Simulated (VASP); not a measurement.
# BeBr2 (Ibam) in VASP: density of states with PBE

Aim: the density of states of BeBr2 with PBE.

Everything below comes from runs of VASP 6.6.1. Logs are shortened: lines on timing, memory, paths and dates and some standing lists are left out, and cuts for length are marked.

## Step 1: Starting point

The structure is orthorhombic, space group Ibam (No. 72). Conventional cell: a = 5.576 Å, b = 10.419 Å, c = 5.550 Å, α = 90.00°, β = 90.00°, γ = 90.00°. Br (site symmetry m) has 2 Be at 2.19 Å as nearest neighbours. Around Be (site symmetry 222) lie 4 Br at 2.19 Å.

## Step 2: Density of states, PBE

POSCAR reads:

```
BeBr2
1.0
    0.0000000000      0.0000000000      5.5502140000
    5.5762480000      0.0000000000      0.0000000000
    2.7881240000      5.2092710000     -2.7751070000
Br Be
4 2
Direct
    0.1150100000      0.0991900000      0.2300200000
    0.8849900000      0.9008100000      0.7699800000
    0.3849900000      0.3292100000      0.7699800000
    0.6150100000      0.6707900000      0.2300200000
    0.2500000000      0.0000000000      0.0000000000
    0.7500000000      0.0000000000      0.0000000000
```

INCAR.step1 reads:

```
PREC     = Accurate       # precision mode
ENCUT    = 520            # plane-wave cutoff, eV
EDIFF    = 1E-6           # SCF threshold, eV
ISMEAR   = -1             # smearing method
SIGMA    = 0.1            # smearing width, eV
LREAL    = False          # projectors in reciprocal space
LASPH    = True           # aspherical terms in the spheres
NELM     = 100            # most SCF steps
ALGO     = Fast           # electronic algorithm
ISIF     = 2              # what is computed and relaxed
LWAVE    = False          # write WAVECAR
LCHARG   = True           # write CHGCAR
GGA      = PE             # functional
NBANDS   = 25             # bands
```

KPOINTS.step1 reads:

```
Automatic mesh
0
Gamma
  5 5 5
```

INCAR.step2 reads:

```
PREC     = Accurate       # precision mode
ENCUT    = 520            # plane-wave cutoff, eV
EDIFF    = 1E-6           # SCF threshold, eV
ISMEAR   = -5             # smearing method
SIGMA    = 0.1            # smearing width, eV
LREAL    = False          # projectors in reciprocal space
LASPH    = True           # aspherical terms in the spheres
NELM     = 100            # most SCF steps
ALGO     = Fast           # electronic algorithm
ISIF     = 2              # what is computed and relaxed
LWAVE    = False          # write WAVECAR
LCHARG   = False          # write CHGCAR
GGA      = PE             # functional
LORBIT   = 11             # projections on sites
NBANDS   = 25             # bands
NEDOS    = 2001           # points of the DOS
ICHARG   = 11             # starting density
```

KPOINTS.step2 reads:

```
Automatic mesh
0
Gamma
  8 8 8
```

Potentials or basis: VASP PAW PBE potentials, release 64 (Br, Be).

The run is started by

```bash
> cat potpaw_PBE.64/Br/POTCAR potpaw_PBE.64/Be/POTCAR > POTCAR
> cp INCAR.step1 INCAR
> cp KPOINTS.step1 KPOINTS
> mpirun -np 1 vasp_std > vasp.out
> cp INCAR.step2 INCAR
> cp KPOINTS.step2 KPOINTS
> mpirun -np 1 vasp_std > vasp.out
```

OUTCAR:

```text
PREC = Accurate
   ENCUT = 520
   EDIFF = 1E-6
   ISMEAR = -5
   LREAL = False
   LASPH = True
   NELM = 100
   ISIF = 2
   GGA = PE
   LORBIT = 11
   ICHARG = 11

 ion  position               nearest neighbor table
   1  0.115  0.099  0.230-   6 2.19   5 2.19
   2  0.885  0.901  0.770-   5 2.19   6 2.19
   3  0.385  0.329  0.770-   6 2.19   5 2.19
   4  0.615  0.671  0.230-   5 2.19   6 2.19
   5  0.250  0.000  0.000-   2 2.19   4 2.19   3 2.19   1 2.19
   6  0.750  0.000  0.000-   1 2.19   3 2.19   4 2.19   2 2.19

  LATTYP: Found a body centered orthorhombic cell.
 ALAT       =     5.5502140000
 B/A-ratio  =     1.0046906299
 C/A-ratio  =     1.8771423949

  Lattice vectors:

 A1 = (   2.7881240000,  -5.2092710000,   2.7751070000)
 A2 = (  -2.7881240000,  -5.2092710000,  -2.7751070000)
 A3 = (   2.7881240000,   5.2092710000,  -2.7751070000)

Analysis of symmetry for initial positions (statically):
=====================================================================
 Subroutine PRICEL returns:
 Original cell was already a primitive cell.

 Routine SETGRP: Setting up the symmetry group for a
 body centered orthorhombic supercell.

 Subroutine GETGRP returns: Found  8 space group operations
 (whereof  4 operations were pure point group operations)
 out of a pool of  8 trial point group operations.

The static configuration has the point symmetry C_2h.
 The point group associated with its full space group is D_2h.

Analysis of symmetry for dynamics (positions and initial velocities):
=====================================================================
 Subroutine PRICEL returns:
 Original cell was already a primitive cell.

 Routine SETGRP: Setting up the symmetry group for a
 body centered orthorhombic supercell.

 Subroutine GETGRP returns: Found  8 space group operations
 (whereof  4 operations were pure point group operations)
 out of a pool of  8 trial point group operations.

The dynamic configuration has the point symmetry C_2h.
 The point group associated with its full space group is D_2h.

 Subroutine INISYM returns: Found  8 space group operations
 (whereof  4 operations are pure point group operations),
 and found     1 'primitive' translations

----------------------------------------------------------------------------------------

                                     Primitive cell

  volume of cell :     161.2237

  direct lattice vectors                    reciprocal lattice vectors
     0.000000000  0.000000000  5.550214000     0.000000000  0.095982720  0.180173233
     5.576248000  0.000000000  0.000000000     0.179332053 -0.095982720  0.000000000
     2.788124000  5.209271000 -2.775107000     0.000000000  0.191965440  0.000000000

  length of vectors
     5.550214000  5.576248000  6.527737637     0.204144744  0.203402723  0.191965440

  position of ions in fractional coordinates (direct lattice)
     0.115010000  0.099190000  0.230020000
     0.884990000  0.900810000  0.769980000
     0.384990000  0.329210000  0.769980000
     0.615010000  0.670790000  0.230020000
     0.250000000  0.000000000  0.000000000
     0.750000000  0.000000000  0.000000000

  ion indices of the primitive-cell ions
   primitive index   ion index
                 1           1
                 2           2
                 3           3
                 4           4
                 5           5
                 6           6

----------------------------------------------------------------------------------------

 KPOINTS: Automatic mesh

Automatic generation of k-mesh.
 Grid dimensions read from file:
 generate k-points for:    8    8    8

 Generating k-lattice:

  Cartesian coordinates                     Fractional coordinates (reciprocal lattice)
     0.000000000  0.011997840  0.022521654     0.125000000  0.000000000  0.000000000
     0.022416507 -0.011997840  0.000000000     0.000000000  0.125000000  0.000000000
     0.000000000  0.023995680  0.000000000     0.000000000  0.000000000  0.125000000

  Length of vectors
     0.025518093  0.025425340  0.023995680

  Shift w.r.t. Gamma in fractional coordinates (k-lattice)
     0.000000000  0.000000000  0.000000000

 TETIRR: Found   1280 inequivalent tetrahedra from     3072

 Subroutine IBZKPT returns following result:
 ===========================================

 Found     95 irreducible k-points:

 Following reciprocal coordinates:
            Coordinates               Weight
  0.000000  0.000000  0.000000      1.000000
  0.125000  0.000000 -0.000000      4.000000
  0.250000  0.000000 -0.000000      4.000000
  0.375000  0.000000 -0.000000      4.000000
  0.500000  0.000000 -0.000000      2.000000
  0.000000  0.125000  0.000000      4.000000
[... 16 lines left out ...]
  0.125000  0.375000 -0.000000      8.000000
  0.250000  0.375000 -0.000000      8.000000
 [... further k-points ...]
   k-points           NKPTS =     95   k-points in BZ     NKDIM =     95   number of bands    NBANDS=     25
   number of dos      NEDOS =   2001   number of ions     NIONS =      6
   total plane-waves  NPLWV =  88200
   dimension x,y,z NGX =    42 NGY =   42 NGZ =   50
   dimension x,y,z NGXF=    84 NGYF=   84 NGZF=  100
   ions per type =               4   2
   NGX,Y,Z   is equivalent  to a cutoff of  12.58, 12.52, 12.73 a.u.
   NGXF,Y,Z  is equivalent  to a cutoff of  25.16, 25.04, 25.47 a.u.
 SYSTEM =  unknown system
   PREC   = accura    normal or accurate (medium, high low for compatibility)
   ISTART =      0    job   : 0-new  1-cont  2-samecut
   ICHARG =     11    charge: 1-file 2-atom 10-const
   ISPIN  =      1    spin polarized calculation?
   LNONCOLLINEAR =      F non collinear calculations
   LSORBIT =      F    spin-orbit coupling
   LASPH  =      T    aspherical Exc in radial PAW
   ENCUT  =  520.0 eV  38.22 Ry    6.18 a.u.  10.32 10.37 12.14*2*pi/ulx,y,z
   NELM   =    100;   NELMIN=  2; NELMDL=  0     # of ELM steps
   EDIFF  = 0.1E-05   stopping-criterion for ELM
   LREAL  =      F    real-space projection
   EDIFFG = 0.1E-04   stopping-criterion for IOM
   NSW    =      0    number of steps for IOM
   IBRION =     -1    ionic relax: 0-MD 1-quasi-New 2-CG
   NFREE  =      0    steps in history (QN), initial steepest desc. (CG)
   ISIF   =      2    stress and relaxation
   ISYM   =      2    0-nonsym 1-usesym 2-fastsym
   POTIM  = 0.5000    time-step for ionic-motion
   TEBEG  =    0.0;   TEEND  =   0.0 temperature during run
   PSTRESS=    0.0 pullay stress
   NELECT =      32.0000    total number of electrons
   NUPDOWN=      -1.0000    fix difference up-down
   EMIN   =  10.00;   EMAX   =-10.00  energy-range for DOS
   EFERMI =   0.00;   METHOD = LEGACY
   ISMEAR =    -5;   SIGMA  =   0.10  broadening in eV -4-tet -1-fermi 0-gaus
   EFERMI_NEDOS =   21; number of points for ismear=-14 and -15
   IALGO  =     68    algorithm
   IMIX   =      4    mixing-type and parameters
     AMIX     =   0.40;   BMIX     =  1.00
     AMIX_MAG =   1.60;   BMIX_MAG =  1.00
  volume/ion in A,a.u.               =      26.87       181.33
  Fermi-wavevector in a.u.,A,eV,Ry     =   0.954953  1.804599 12.407627  0.911935
  Thomas-Fermi vector in A             =   2.083746
   LORBIT       =     11    0 simple, 1 ext, 2 COOP (PROOUT), +10 PAW based schemes
   GGA     = PE    functional components
   LHFCALC =     F    Hartree Fock is set to
   AEXX    =    0.0000 exact exchange contribution
   IVDW    =     0    specifies the selected vdW correction
   LEPSILON=     F    determine dielectric tensor
   LRPA    =     F    only Hartree local field effects (RPA)
 non-spin polarized calculation
 RMM-DIIS sequential band-by-band and
 Fermi weights with tetrahedron method with Bloechl corrections
  energy-cutoff  :      520.00
  volume of cell :      161.22
 maximum number of plane-waves:      4380
 NGX is ok and might be reduce to    42

 number of electron      32.0000003 magnetization

 Free energy of the ion-electron system (eV)
  ---------------------------------------------------
  ext. energy  EPLUGINS =         0.00000000
  ---------------------------------------------------
  free energy    TOTEN  =       -20.23305930 eV

  energy without entropy =      -20.23305930  energy(sigma->0) =      -20.23305930

 E-fermi :  -0.5252     XC(G=0):  -7.8154

 val. band max:       -0.5270494469   @ k =   0.0000   0.5000   0.2500
 cond. band min:       4.8047804584   @ k =   0.0000   0.0000   0.0000
 fundamental gap:      5.3318299052
 Fermi energy:        -0.5252434372

 k-point     1 :       0.0000    0.0000    0.0000
  band No.  band energies     occupation
      1     -14.7491      2.00000
      2     -13.9566      2.00000
      3     -13.7965      2.00000
      4     -13.7601      2.00000
      5      -4.5234      2.00000
      6      -4.1399      2.00000
[... 17 lines left out ...]
     24       8.2700      0.00000
     25       8.9976      0.00000

 k-point     2 :       0.1250    0.0000   -0.0000
  band No.  band energies     occupation
      1     -14.7179      2.00000
      2     -13.9834      2.00000
      3     -13.8019      2.00000
      4     -13.7671      2.00000
      5      -4.4973      2.00000
      6      -4.2948      2.00000
[... 17 lines left out ...]
     24       8.2473      0.00000
     25       8.5691      0.00000

 k-point     3 :       0.2500    0.0000   -0.0000
  band No.  band energies     occupation
      1     -14.6290      2.00000
      2     -14.0623      2.00000
      3     -13.8140      2.00000
      4     -13.7850      2.00000
      5      -4.4420      2.00000
      6      -4.4124      2.00000
[... 17 lines left out ...]
     24       7.9346      0.00000
     25       8.6382      0.00000

 k-point     4 :       0.3750    0.0000   -0.0000
  band No.  band energies     occupation
      1     -14.4957      2.00000
      2     -14.1865      2.00000
      3     -13.8227      2.00000
      4     -13.8057      2.00000
      5      -4.4262      2.00000
      6      -4.4033      2.00000
[... 17 lines left out ...]
     24       7.7898      0.00000
     25       8.7292      0.00000
[... 477 lines left out ...]
 k-point    22 :       0.0000    0.3750   -0.0000
  band No.  band energies     occupation
      1     -14.6104      2.00000
      2     -13.9630      2.00000
      3     -13.9118      2.00000
      4     -13.8135      2.00000
      5      -4.3597      2.00000
      6      -4.1322      2.00000
[... 17 lines left out ...]
     24       8.4491      0.00000
     25       8.5246      0.00000

 k-point    23 :       0.1250    0.3750   -0.0000
  band No.  band energies     occupation
      1     -14.5987      2.00000
      2     -13.9905      2.00000
      3     -13.8963      2.00000
      4     -13.8120      2.00000
      5      -4.4428      2.00000
      6      -4.2827      2.00000
[... 17 lines left out ...]
     24       7.9706      0.00000
     25       8.5196      0.00000

 k-point    24 :       0.2500    0.3750   -0.0000
  band No.  band energies     occupation
      1     -14.5388      2.00000
      2     -14.0587      2.00000
      3     -13.8845      2.00000
      4     -13.8203      2.00000
      5      -4.5524      2.00000
      6      -4.4340      2.00000
[... 17 lines left out ...]
     24       7.9890      0.00000
     25       8.5686      0.00000

 [... further k-points ...]

------------------------ aborting loop because EDIFF is reached ----------------------------------------

  FORCE on cell =-STRESS in cart. coord.  units (eV):
  Direction    XX          YY          ZZ          XY          YZ          ZX
  --------------------------------------------------------------------------------------
  -------------------------------------------------------------------------------------
  Total        1.4066833      1.4037870      1.0708397      0.0000000      0.0000000      0.0000000
  in kB       13.9790664     13.9502834     10.6415844      0.0000000      0.0000000      0.0000000
  external PRESSURE =      12.8569781 kB  Pullay stress =       0.0000000 kB

 VOLUME and BASIS-vectors are now :
 -----------------------------------------------------------------------------
  energy-cutoff  :      520.00
  volume of cell :      161.22
      direct lattice vectors                 reciprocal lattice vectors
     0.000000000  0.000000000  5.550214000     0.000000000  0.095982720  0.180173233
     5.576248000  0.000000000  0.000000000     0.179332053 -0.095982720  0.000000000
     2.788124000  5.209271000 -2.775107000     0.000000000  0.191965440  0.000000000

 POSITION                                       TOTAL-FORCE (eV/Angst)
 -----------------------------------------------------------------------------------
      1.19443      1.19824     -0.00000         0.033206      0.024716      0.000000
      7.16994      4.01103      2.77511        -0.033206     -0.024716      0.000000
      3.98256      4.01103      0.00000         0.033206     -0.024716      0.000000
      4.38182      1.19824      2.77511        -0.033206      0.024716      0.000000
      0.00000      0.00000      1.38755        -0.000000      0.000000     -0.000000
      0.00000      0.00000      4.16266         0.000000      0.000000      0.000000
 -----------------------------------------------------------------------------------
    total drift:                               -0.000000     -0.000000     -0.000000

  FREE ENERGIE OF THE ION-ELECTRON SYSTEM (eV)
  ---------------------------------------------------
  free  energy   TOTEN  =       -20.2330592981 eV

  energy  without entropy=      -20.2330592981  energy(sigma->0) =      -20.23305930

 total charge

# of ion       s       p       d       tot
------------------------------------------
    1        1.611   3.293   0.021   4.925
    2        1.611   3.293   0.021   4.925
    3        1.611   3.293   0.021   4.925
    4        1.611   3.293   0.021   4.925
    5        0.360   0.575   0.000   0.935
    6        0.360   0.575   0.000   0.935
--------------------------------------------------
tot          7.163  14.323   0.084  21.571
```

Wall time 6.5 min (1 thread of Intel Xeon Platinum 8488C (Sapphire Rapids), shared host); peak memory 0.47 GiB.

Results:

```
Valence electrons inside the program's atomic spheres : Br 4.92; Be 0.94
```

States per cell in windows of 1 eV (zero at the valence-band top; states under -8 eV left out):
```tsv
from (eV)	total	Br1_p	Br2_p	Br3_p	Br4_p	Be5_p	Be6_p
-8.0	0.00	0.00	0.00	0.00	0.00	0.00	0.00
-7.0	0.00	0.00	0.00	0.00	0.00	0.00	0.00
-6.0	0.00	0.00	0.00	0.00	0.00	0.00	0.00
-5.0	0.78	0.08	0.08	0.08	0.08	0.01	0.01
-4.0	4.80	0.53	0.53	0.53	0.53	0.09	0.09
-3.0	4.57	0.56	0.56	0.56	0.56	0.20	0.20
-2.0	6.65	0.95	0.95	0.95	0.95	0.18	0.18
-1.0	7.47	1.20	1.20	1.20	1.20	0.05	0.05
0.0	0.00	0.00	0.00	0.00	0.00	0.00	0.00
1.0	0.00	0.00	0.00	0.00	0.00	0.00	0.00
2.0	0.00	0.00	0.00	0.00	0.00	0.00	0.00
3.0	0.00	0.00	0.00	0.00	0.00	0.00	0.00
4.0	0.00	0.00	0.00	0.00	0.00	0.00	0.00
5.0	0.69	0.01	0.01	0.01	0.01	0.04	0.04
6.0	5.51	0.10	0.10	0.10	0.10	0.35	0.35
7.0	5.42	0.15	0.15	0.15	0.15	0.43	0.43
```
